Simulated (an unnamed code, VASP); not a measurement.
NaHg2: VASP beside the unnamed code

Contents of INCAR:

```
SYSTEM = NaHg2
  ALGO = Normal
  EDIFF = 1E-6
  ENCUT = 520
  GGA = CA
  ISIF = 2
  ISMEAR = -1
  LASPH = .TRUE.
  LCHARG = .FALSE.
  LREAL = .FALSE.
  LWAVE = .FALSE.
  NBANDS = 22
  NELM = 80
  PREC = Accurate
  SIGMA = 0.1
```

File KPOINTS:

```
k-points
0
G
  5 5 6
  0 0 0
```

The input POSCAR:

```
NaHg2
1.0
    5.1084174799     -0.0200564607      0.0004192988
   -2.5715697082      4.3798857627      0.0581827043
    0.0002695492      0.0433075792      3.2459419932
Na Hg
1 2
Direct
    0.0033700000      0.9950500000      0.0701500000
    0.3371900000      0.6537800000      0.4530700000
    0.6251900000      0.3019400000      0.4845300000
```

Input for the unnamed code:

```yaml
crystal:
  lattice:
    - [5.108417479940746, -0.02005646070557706, 0.0004192988300817504]
    - [-2.5715697081968534, 4.379885762673704, 0.05818270432658193]
    - [0.0002695492479096967, 0.043307579164157936, 3.2459419932450015]
  atoms:
    - { symbol: Na, position: [0.00337, 0.99505, 0.07015] }
    - { symbol: Hg, position: [0.33719, 0.65378, 0.45307] }
    - { symbol: Hg, position: [0.62519, 0.30194, 0.48453] }
basis:
  ecutwfc: 540.0
  xc_grid: 2
kpoints:
  mp_grid:
    grid: [5, 5, 6]
hamiltonian:
  xc: lda
scf:
  convergence:
    dr2_threshold: 1.0e-09
  occupations:
    method: fermi_dirac
    width: 0.1
output:
  forces: true
  stress: true
```

Alike in both runs: task single point; functional LDA; k mesh 5 × 5 × 6; occupations fermi-dirac, width 0.1 eV; no spin polarisation.

|  | VASP | unnamed code |
| --- | --- | --- |
| version | VASP 6.6.1 | unnamed code |
| potentials or method | VASP PAW LDA potentials, release 64 (Na_pv, Hg) | plane waves, PAW |
| plane-wave cutoff (eV) | 520 | 540 |
| valence electrons in the cell | 31 | 49 |

|  | VASP | unnamed code | unnamed code less VASP |
| --- | --- | --- | --- |
| pressure (GPa) | -2.2 | -2.5 | -0.24 |
| largest component of the traceless stress (GPa) | 1.12 | 1.00 | -0.116 |
| rms of the force components (eV/Å) | 0.260 | 0.246 | -0.0146 |

Atom by atom the forces differ by 0.015 eV/Å (rms over components). The two sets of potentials don't hold the same shells in valence. The unnamed code warned: «stress_scf_threshold_loose».

The runs have no spin-orbit coupling, so splittings on Hg are missing.
